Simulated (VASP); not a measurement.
# BaC2 (P1) in VASP: notebook

The runs below take BaC2 through single point, with PBEsol.

Everything below comes from runs of VASP 6.6.1. Logs are shortened: lines on timing, memory, paths and dates and some standing lists are left out, and cuts for length are marked.

## 1. The cell of the first run

The typed cell holds 24 atoms: a = 7.651 Å, b = 7.651 Å, c = 7.651 Å, α = 83.28°, β = 83.28°, γ = 83.28°.

## 2. Single point, PBEsol (atoms displaced as by thermal motion)

Contents of INCAR:

```
SYSTEM = BaC2
ALGO = Normal
EDIFF = 1E-6
ENCUT = 520
GGA = PS
ISIF = 2
ISMEAR = 0
LASPH = .True.
LCHARG = .False.
LREAL = Auto
LWAVE = .False.
NBANDS = 90
NELM = 80
PREC = Accurate
SIGMA = 0.01
```

Contents of KPOINTS:

```
k-points
0
Gamma
  2 2 2
  0 0 0
```

Contents of POSCAR:

```
BaC2
1.0
    5.0837901408      2.9351276063      4.9074129786
   -5.0837901408      2.9351276063      4.9074129786
    0.0000000000     -5.8702552126      4.9074129786
Ba C
8 16
Direct
    0.5029472557     -0.0023017614     -0.0048532191
    0.0053261065     -0.0015452160     -0.0043478107
    0.4959502914      0.4936054126      0.0013187475
   -0.0059593999      0.4946806575      0.0050385457
    0.4951545063      0.0134614035      0.4969690287
    0.0037691919     -0.0062699677      0.5019885810
    0.5006855220      0.5017221014      0.5019020508
    0.0077946058      0.5042428400      0.5047909940
    0.2723815062      0.3022079741      0.2862514271
    0.7877699920      0.2917768303      0.3085964487
    0.2830329321      0.7995514862      0.2783674702
    0.7803483964      0.8099117913      0.2734052025
    0.2878576410      0.2869600589      0.7864495409
    0.8014261699      0.2963742595      0.7942618554
    0.2808747013      0.8042637213      0.8009473236
    0.7945165308      0.7813633257      0.7961049330
    0.2169995863      0.2106854264      0.1925378800
    0.7118023371      0.2050227368      0.2226015541
    0.1877083070      0.7078624887      0.2064245087
    0.6945213961      0.6958930464      0.2112706943
    0.2038179886      0.1970656445      0.7000630538
    0.7236959094      0.2107884692      0.7005426454
    0.2072883357      0.7146096133      0.7155488138
    0.7011526444      0.7131551675      0.6945339333
```

Potentials or basis: VASP PAW PBE potentials, release 64 (Ba_sv, C).

Command:

```console
> cat potpaw_PBE.64/Ba_sv/POTCAR potpaw_PBE.64/C/POTCAR > POTCAR
> mpirun -np 1 vasp_std > vasp.out
```

OUTCAR:

```text
SYSTEM = BaC2
   EDIFF = 1E-6
   ENCUT = 520
   GGA = PS
   ISIF = 2
   ISMEAR = 0
   LASPH = .True.
   LREAL = Auto
   NELM = 80
   PREC = Accurate

 ion  position               nearest neighbor table
   1  0.503  0.998  0.995-  17 2.95  11 2.97  16 2.99  15 3.00  13 3.02  20 3.02  22 3.08  18 3.16
                            12 3.28   3 3.79   2 3.81   5 3.81   2 3.84   5 3.85   3 3.86
   2  0.005  0.998  0.996-  15 2.81  19 2.91  12 2.93  21 2.94  14 2.99  17 3.05  18 3.08  16 3.08
                            11 3.33  23 3.35  13 3.40   6 3.78   4 3.80   1 3.81   1 3.84   4 3.86
   3  0.496  0.494  0.001-   9 2.96  20 3.00  14 3.02  18 3.07  15 3.09  19 3.09  13 3.09  24 3.10
                            17 3.32   1 3.79   7 3.81   4 3.82   4 3.84   7 3.84   1 3.86
   4  0.994  0.495  0.005-  16 2.94  17 2.94  14 2.95  19 2.99  20 3.00  10 3.03  13 3.05  23 3.05
                             9 3.31   2 3.80   8 3.81   3 3.82   3 3.84   8 3.85   2 3.86
   5  0.495  0.013  0.497-  21 2.89  18 2.89  24 2.99  12 3.01   9 3.05  15 3.08  22 3.09  11 3.16
                            10 3.36  13 3.36   7 3.75   6 3.78   1 3.81   1 3.85   6 3.88   7 3.91
   6  0.004  0.994  0.502-  22 2.94  23 2.94  11 2.95  21 2.95  10 3.00  16 3.03  12 3.13  17 3.14
                            15 3.39  19 3.40   8 3.74   5 3.78   2 3.78   2 3.87   5 3.88   8 3.91
   7  0.501  0.502  0.502-  20 2.88  10 2.93  24 2.97  13 3.01  22 3.02  23 3.05  11 3.12   9 3.16
                             5 3.75   8 3.77   3 3.81   3 3.84   8 3.89   5 3.91
   8  0.008  0.504  0.505-   9 2.89  19 2.91  14 2.98  21 2.98  24 3.01  23 3.05  10 3.09  12 3.23
                            13 3.38  16 3.40  22 3.41   6 3.74   7 3.77   4 3.81   4 3.85   7 3.89
   9  0.272  0.302  0.286-  17 1.20   8 2.89   3 2.96   5 3.05   7 3.16   4 3.31
  10  0.788  0.292  0.309-  18 1.22   7 2.93   6 3.00   4 3.03   8 3.09   5 3.36
  11  0.283  0.800  0.278-  19 1.28   6 2.95   1 2.97   7 3.12   5 3.16   2 3.33
  12  0.780  0.810  0.273-  20 1.31   2 2.93   5 3.01   6 3.13   8 3.23   1 3.28
  13  0.288  0.287  0.786-  21 1.28   7 3.01   1 3.02   4 3.05   3 3.09   5 3.36   8 3.38   2 3.40

  14  0.801  0.296  0.794-  22 1.26   4 2.95   8 2.98   2 2.99   3 3.02
  15  0.281  0.804  0.801-  23 1.22   2 2.81   1 3.00   5 3.08   3 3.09   6 3.39
  16  0.795  0.781  0.796-  24 1.30   4 2.94   1 2.99   6 3.03   2 3.08   8 3.40
  17  0.217  0.211  0.193-   9 1.20   4 2.94   1 2.95   2 3.05   6 3.14   3 3.32
  18  0.712  0.205  0.223-  10 1.22   5 2.89   3 3.07   2 3.08   1 3.16
  19  0.188  0.708  0.206-  11 1.28   2 2.91   8 2.91   4 2.99   3 3.09   6 3.40
  20  0.695  0.696  0.211-  12 1.31   7 2.88   3 3.00   4 3.00   1 3.02
  21  0.204  0.197  0.700-  13 1.28   5 2.89   2 2.94   6 2.95   8 2.98
  22  0.724  0.211  0.701-  14 1.26   6 2.94   7 3.02   1 3.08   5 3.09   8 3.41
  23  0.207  0.715  0.716-  15 1.22   6 2.94   7 3.05   8 3.05   4 3.05   2 3.35
  24  0.701  0.713  0.695-  16 1.30   7 2.97   5 2.99   8 3.01   3 3.10

  LATTYP: Found a trigonal (rhomboedric) cell.
 ALAT       =     7.6513135084
 COS(alpha) =     0.1170558567

  Lattice vectors:

 A1 = (   5.0837901408,   2.9351276063,   4.9074129786)
 A2 = (  -5.0837901408,   2.9351276063,   4.9074129786)
 A3 = (   0.0000000000,  -5.8702552126,   4.9074129786)

Analysis of symmetry for initial positions (statically):
[... 173 lines left out ...]
  volume/ion in A,a.u.               =      18.31       123.54
  Fermi-wavevector in a.u.,A,eV,Ry     =   1.128729  2.132988 17.334205  1.274028
  Thomas-Fermi vector in A             =   2.265420
   LORBIT       =      0    0 simple, 1 ext, 2 COOP (PROOUT), +10 PAW based schemes
   GGA     = PS    functional components
   LHFCALC =     F    Hartree Fock is set to
   AEXX    =    0.0000 exact exchange contribution
   IVDW    =     0    specifies the selected vdW correction
   LEPSILON=     F    determine dielectric tensor
   LRPA    =     F    only Hartree local field effects (RPA)
 non-spin polarized calculation
 Gauss-broadening in eV      SIGMA  =   0.01
  energy-cutoff  :      520.00
  volume of cell :      439.36
 maximum number of plane-waves:     11872
 NGX is ok and might be reduce to    60
   NGX = 29   NGY = 29   NGZ = 29

 number of electron     144.0000002 magnetization

 Free energy of the ion-electron system (eV)
  ---------------------------------------------------
  ext. energy  EPLUGINS =         0.00000000
  ---------------------------------------------------
  free energy    TOTEN  =      -165.29895978 eV

  energy without entropy =     -165.29895978  energy(sigma->0) =     -165.29895978

 E-fermi :   2.2996     XC(G=0):  -9.9062

 val. band max:        2.1811078016   @ k =   0.0000   0.0000   0.0000
 cond. band min:       3.2643150174   @ k =   0.0000   0.0000   0.0000
 fundamental gap:      1.0832072158
 Fermi energy:         2.2995576739

 k-point     1 :       0.0000    0.0000    0.0000
  band No.  band energies     occupation
      1     -24.5361      2.00000
      2     -24.4307      2.00000
      3     -24.3636      2.00000
      4     -24.3270      2.00000
      5     -24.2941      2.00000
      6     -24.2384      2.00000
[... 685 lines left out ...]
     83       6.3712      0.00000
     84       6.3962      0.00000
 [bands above 84 left out]

------------------------ aborting loop because EDIFF is reached ----------------------------------------

  FORCE on cell =-STRESS in cart. coord.  units (eV):
  Direction    XX          YY          ZZ          XY          YZ          ZX
  --------------------------------------------------------------------------------------
  -------------------------------------------------------------------------------------
  Total        4.3567920      4.0559296     10.4447601      0.0806033     -1.4627012     -2.5521319
  in kB       15.8876239     14.7904889     38.0882125      0.2939306     -5.3339354     -9.3066900
  external PRESSURE =      22.9221085 kB  Pullay stress =       0.0000000 kB

 VOLUME and BASIS-vectors are now :
 -----------------------------------------------------------------------------
  energy-cutoff  :      520.00
  volume of cell :      439.36
      direct lattice vectors                 reciprocal lattice vectors
     5.083790141  2.935127606  4.907412979     0.098351817  0.056783448  0.067924451
    -5.083790141  2.935127606  4.907412979    -0.098351817  0.056783448  0.067924451
     0.000000000 -5.870255213  4.907412979     0.000000000 -0.113566897  0.067924451

 POSITION                                       TOTAL-FORCE (eV/Angst)
 -----------------------------------------------------------------------------------
     -2.51521     -1.43718     12.24788         0.059682     -0.041849      0.120806
     -5.04886     -2.89851      9.81204        -0.262423     -0.252622      0.045799
      0.01192      2.89673      4.86263        -0.074480     -0.017932      0.050771
      2.53864      4.34001      7.33050        -0.078097     -0.043749      0.118255
      2.44883     -1.42448      4.93482         0.281198      0.100620     -0.189441
     -5.03275     -0.01901      7.35861        -0.280048      0.182413     -0.239645
[... 16 lines left out ...]
     -2.57911     -1.49457      8.03563         0.375214      0.084272     -3.634631
     -0.06102      0.07408     10.34896         0.225550     -0.404710      2.477930
 -----------------------------------------------------------------------------------
    total drift:                               -0.019561     -0.004851      0.007487

  FREE ENERGIE OF THE ION-ELECTRON SYSTEM (eV)
  ---------------------------------------------------
  free  energy   TOTEN  =      -165.2989597775 eV

  energy  without entropy=     -165.2989597775  energy(sigma->0) =     -165.29895978
```

stdout:

```text
POSCAR found type information on POSCAR BaC
 POSCAR found :  2 types and      24 ions
 scaLAPACK will be used
 -----------------------------------------------------------------------------
|                                                                             |
|                                                                             |
|     You enforced a specific xc type in the INCAR file but a different       |
|     I HOPE YOU KNOW WHAT YOU ARE DOING!                                     |
|                                                                             |
 -----------------------------------------------------------------------------

 LDA part: xc-table for (Slater+PW92), standard interpolation
 POSCAR, INCAR and KPOINTS ok, starting setup
 FFT: planning ... GRIDC
 FFT: planning ... GRID_SOFT
 FFT: planning ... GRID
 WAVECAR not read
 entering main loop
```

Wall time 6.6 min (1 thread of Intel Xeon Platinum 8488C (Sapphire Rapids), shared host); peak memory 0.58 GiB.

Results:

```
Free energy            : -165.2990 eV
Pressure               : 2.3 GPa
Largest force          : 5.883 eV/Å
Band gap on the k mesh : 1.08 eV
```

Forces in eV/Å, atoms in the order of the input:
```
Ba   0.060 -0.042  0.121
Ba  -0.262 -0.253  0.046
Ba  -0.074 -0.018  0.051
Ba  -0.078 -0.044  0.118
Ba   0.281  0.101 -0.189
Ba  -0.280  0.182 -0.240
Ba  -0.136  0.103  0.008
Ba  -0.121 -0.088 -0.315
C   -0.542 -0.513  5.835
C   -0.029  0.137  3.725
C    0.153 -0.291 -0.594
C    0.648 -0.876 -2.776
C    0.063  0.123 -0.728
C   -0.151 -0.087 -0.045
C    0.233  0.112  3.440
C   -0.394  0.403 -2.441
C    0.813  0.355 -5.698
C   -0.179  0.331 -3.869
C    0.199  0.206  0.982
C   -0.422  0.736  2.884
C   -0.195  0.100  1.103
C   -0.189 -0.358 -0.262
C    0.375  0.084 -3.635
C    0.226 -0.405  2.478
```

Stress tensor (GPa, compression positive):
```
 1.59  0.03 -0.93
 0.03  1.48 -0.53
-0.93 -0.53  3.81
```

Levels at points of the mesh, in eV from the valence-band top:
| k point | band 69 | band 70 | band 71 | band 72 | band 73 | band 74 | band 75 | band 76 |
| --- | --- | --- | --- | --- | --- | --- | --- | --- |
| (0.00, 0.00, 0.00) | -0.82 | -0.75 | -0.72 | 0.00 | 1.08 | 1.17 | 2.22 | 2.31 |
| (0.50, 0.00, 0.00) | -0.96 | -0.88 | -0.44 | -0.38 | 1.61 | 1.67 | 2.86 | 2.99 |
| (0.00, 0.50, 0.00) | -0.90 | -0.81 | -0.47 | -0.39 | 1.67 | 1.75 | 2.83 | 2.94 |
| (0.00, 0.00, 0.50) | -0.92 | -0.85 | -0.49 | -0.37 | 1.62 | 1.72 | 2.89 | 2.97 |
| (0.50, 0.50, 0.00) | -0.93 | -0.84 | -0.33 | -0.25 | 2.54 | 2.68 | 2.84 | 2.95 |
| (0.50, 0.00, 0.50) | -0.89 | -0.87 | -0.35 | -0.27 | 2.56 | 2.61 | 2.83 | 2.95 |
| (0.00, 0.50, 0.50) | -0.87 | -0.83 | -0.34 | -0.26 | 2.58 | 2.69 | 2.85 | 2.97 |
| (0.50, 0.50, 0.50) | -0.55 | -0.53 | -0.49 | -0.37 | 3.69 | 3.75 | 3.76 | 3.84 |

Caveat: the cell differs from its parent crystal (atoms displaced as by thermal motion); the PAW data sets were made with another functional, which shifts forces and pressure a little; spin-orbit coupling is left out, which moves the levels of the heavy elements.

## 3. Single point, PBEsol (atoms displaced as by thermal motion)

Contents of INCAR:

```
ALGO     = Normal         # electronic algorithm
EDIFF    = 1E-6           # SCF threshold, eV
ENCUT    = 520            # plane-wave cutoff, eV
GGA      = PS             # functional
ISIF     = 2              # what is computed and relaxed
ISMEAR   = 0              # smearing method
LASPH    = True           # aspherical terms in the spheres
LCHARG   = False          # write CHGCAR
LREAL    = Auto         
LWAVE    = False          # write WAVECAR
NBANDS   = 90             # bands
NELM     = 100            # most SCF steps
PREC     = Accurate       # precision mode
SIGMA    = 0.01           # smearing width, eV
```

Contents of KPOINTS:

```
k-points
0
Gamma
  2 2 2
```

Contents of POSCAR:

```
BaC2
1.0
    5.0837901408      2.9351276063      4.9074129786
   -5.0837901408      2.9351276063      4.9074129786
    0.0000000000     -5.8702552126      4.9074129786
Ba C
8 16
Direct
    0.4970527443      0.0023017614      0.0048532191
   -0.0053261065      0.0015452160      0.0043478107
    0.5040497086      0.5063945874     -0.0013187475
    0.0059593999      0.5053193425     -0.0050385457
    0.5048454937     -0.0134614035      0.5030309713
   -0.0037691919      0.0062699677      0.4980114190
    0.4993144780      0.4982778986      0.4980979492
   -0.0077946058      0.4957571600      0.4952090060
    0.3135363223      0.2837098544      0.2996664014
    0.7981478365      0.2941409982      0.2773213798
    0.3028848964      0.7863663423      0.3075503583
    0.8055694321      0.7760060372      0.3125126260
    0.2980601875      0.2989577696      0.7994682876
    0.7844916586      0.2895435690      0.7916559731
    0.3050431272      0.7816541072      0.7849705049
    0.7914012977      0.8045545028      0.7898128955
    0.1970825852      0.2033967451      0.2215442915
    0.7022798344      0.2090594347      0.1914806174
    0.2263738645      0.7062196828      0.2076576628
    0.7195607754      0.7181891251      0.2028114772
    0.2102641829      0.2170165270      0.7140191177
    0.6903862621      0.2032937023      0.7135395261
    0.2067938358      0.6994725582      0.6985333577
    0.7129295271      0.7009270040      0.7195482382
```

Potentials or basis: VASP PAW PBE potentials, release 64 (Ba_sv, C).

Command:

```console
> cat potpaw_PBE.64/Ba_sv/POTCAR potpaw_PBE.64/C/POTCAR > POTCAR
> mpirun -np 1 vasp_std > vasp.out
```

Run time: 5.9 min. Hardware: 1 thread of Intel Xeon Platinum 8488C (Sapphire Rapids), shared host; peak memory 0.58 GiB.

It converged, with:

| Property | Result |
| --- | --- |
| Free energy | -165.2909 eV |
| Pressure | 0.1 GPa |
| Largest force | 5.609 eV/Å |
| Band gap on the k mesh | 1.05 eV |

Forces in eV/Å, atoms in the order of the input:
```
Ba  -0.084  0.067 -0.203
Ba   0.098  0.278 -0.045
Ba   0.114  0.052 -0.091
Ba   0.070  0.037 -0.122
Ba  -0.198 -0.102  0.238
Ba   0.226 -0.289  0.224
Ba   0.238 -0.197  0.047
Ba   0.332 -0.152  0.355
C   -1.026 -0.549 -5.487
C   -0.255 -0.249 -2.819
C   -0.206  0.246 -0.235
C   -0.464  0.549 -0.532
C   -0.042 -0.107  0.904
C    0.140  0.066 -0.191
C   -0.545 -0.160 -2.846
C    0.079 -0.070  1.184
C    0.871  0.778  5.349
C    0.376 -0.138  3.067
C   -0.235 -0.148 -0.199
C    0.092 -0.310  0.402
C    0.113 -0.120 -1.256
C    0.181  0.343  0.423
C    0.041  0.044  3.006
C    0.082  0.131 -1.176
```

Stress tensor (GPa, compression positive):
```
 1.71 -0.08 -0.28
-0.08  1.68 -0.23
-0.28 -0.23 -3.08
```

Levels at points of the mesh, in eV from the valence-band top:
```csv
k point,band 69,band 70,band 71,band 72,band 73,band 74,band 75,band 76
"(0.00, 0.00, 0.00)",-0.76,-0.73,-0.67,0.00,1.05,1.14,2.18,2.29
"(0.50, 0.00, 0.00)",-0.82,-0.73,-0.44,-0.39,1.67,1.71,2.87,2.92
"(0.00, 0.50, 0.00)",-0.89,-0.83,-0.42,-0.39,1.59,1.64,2.78,2.93
"(0.00, 0.00, 0.50)",-0.84,-0.80,-0.50,-0.34,1.59,1.70,2.76,2.97
"(0.50, 0.50, 0.00)",-0.85,-0.83,-0.26,-0.24,2.58,2.60,2.83,2.96
"(0.50, 0.00, 0.50)",-0.88,-0.85,-0.28,-0.20,2.56,2.68,2.87,2.96
"(0.00, 0.50, 0.50)",-0.90,-0.83,-0.30,-0.24,2.42,2.64,2.87,2.94
"(0.50, 0.50, 0.50)",-0.53,-0.48,-0.41,-0.36,3.54,3.60,3.66,3.82
```

Caveat: the cell differs from its parent crystal (atoms displaced as by thermal motion); the PAW data sets were made with another functional, which shifts forces and pressure a little; spin-orbit coupling is left out, which moves the levels of the heavy elements.
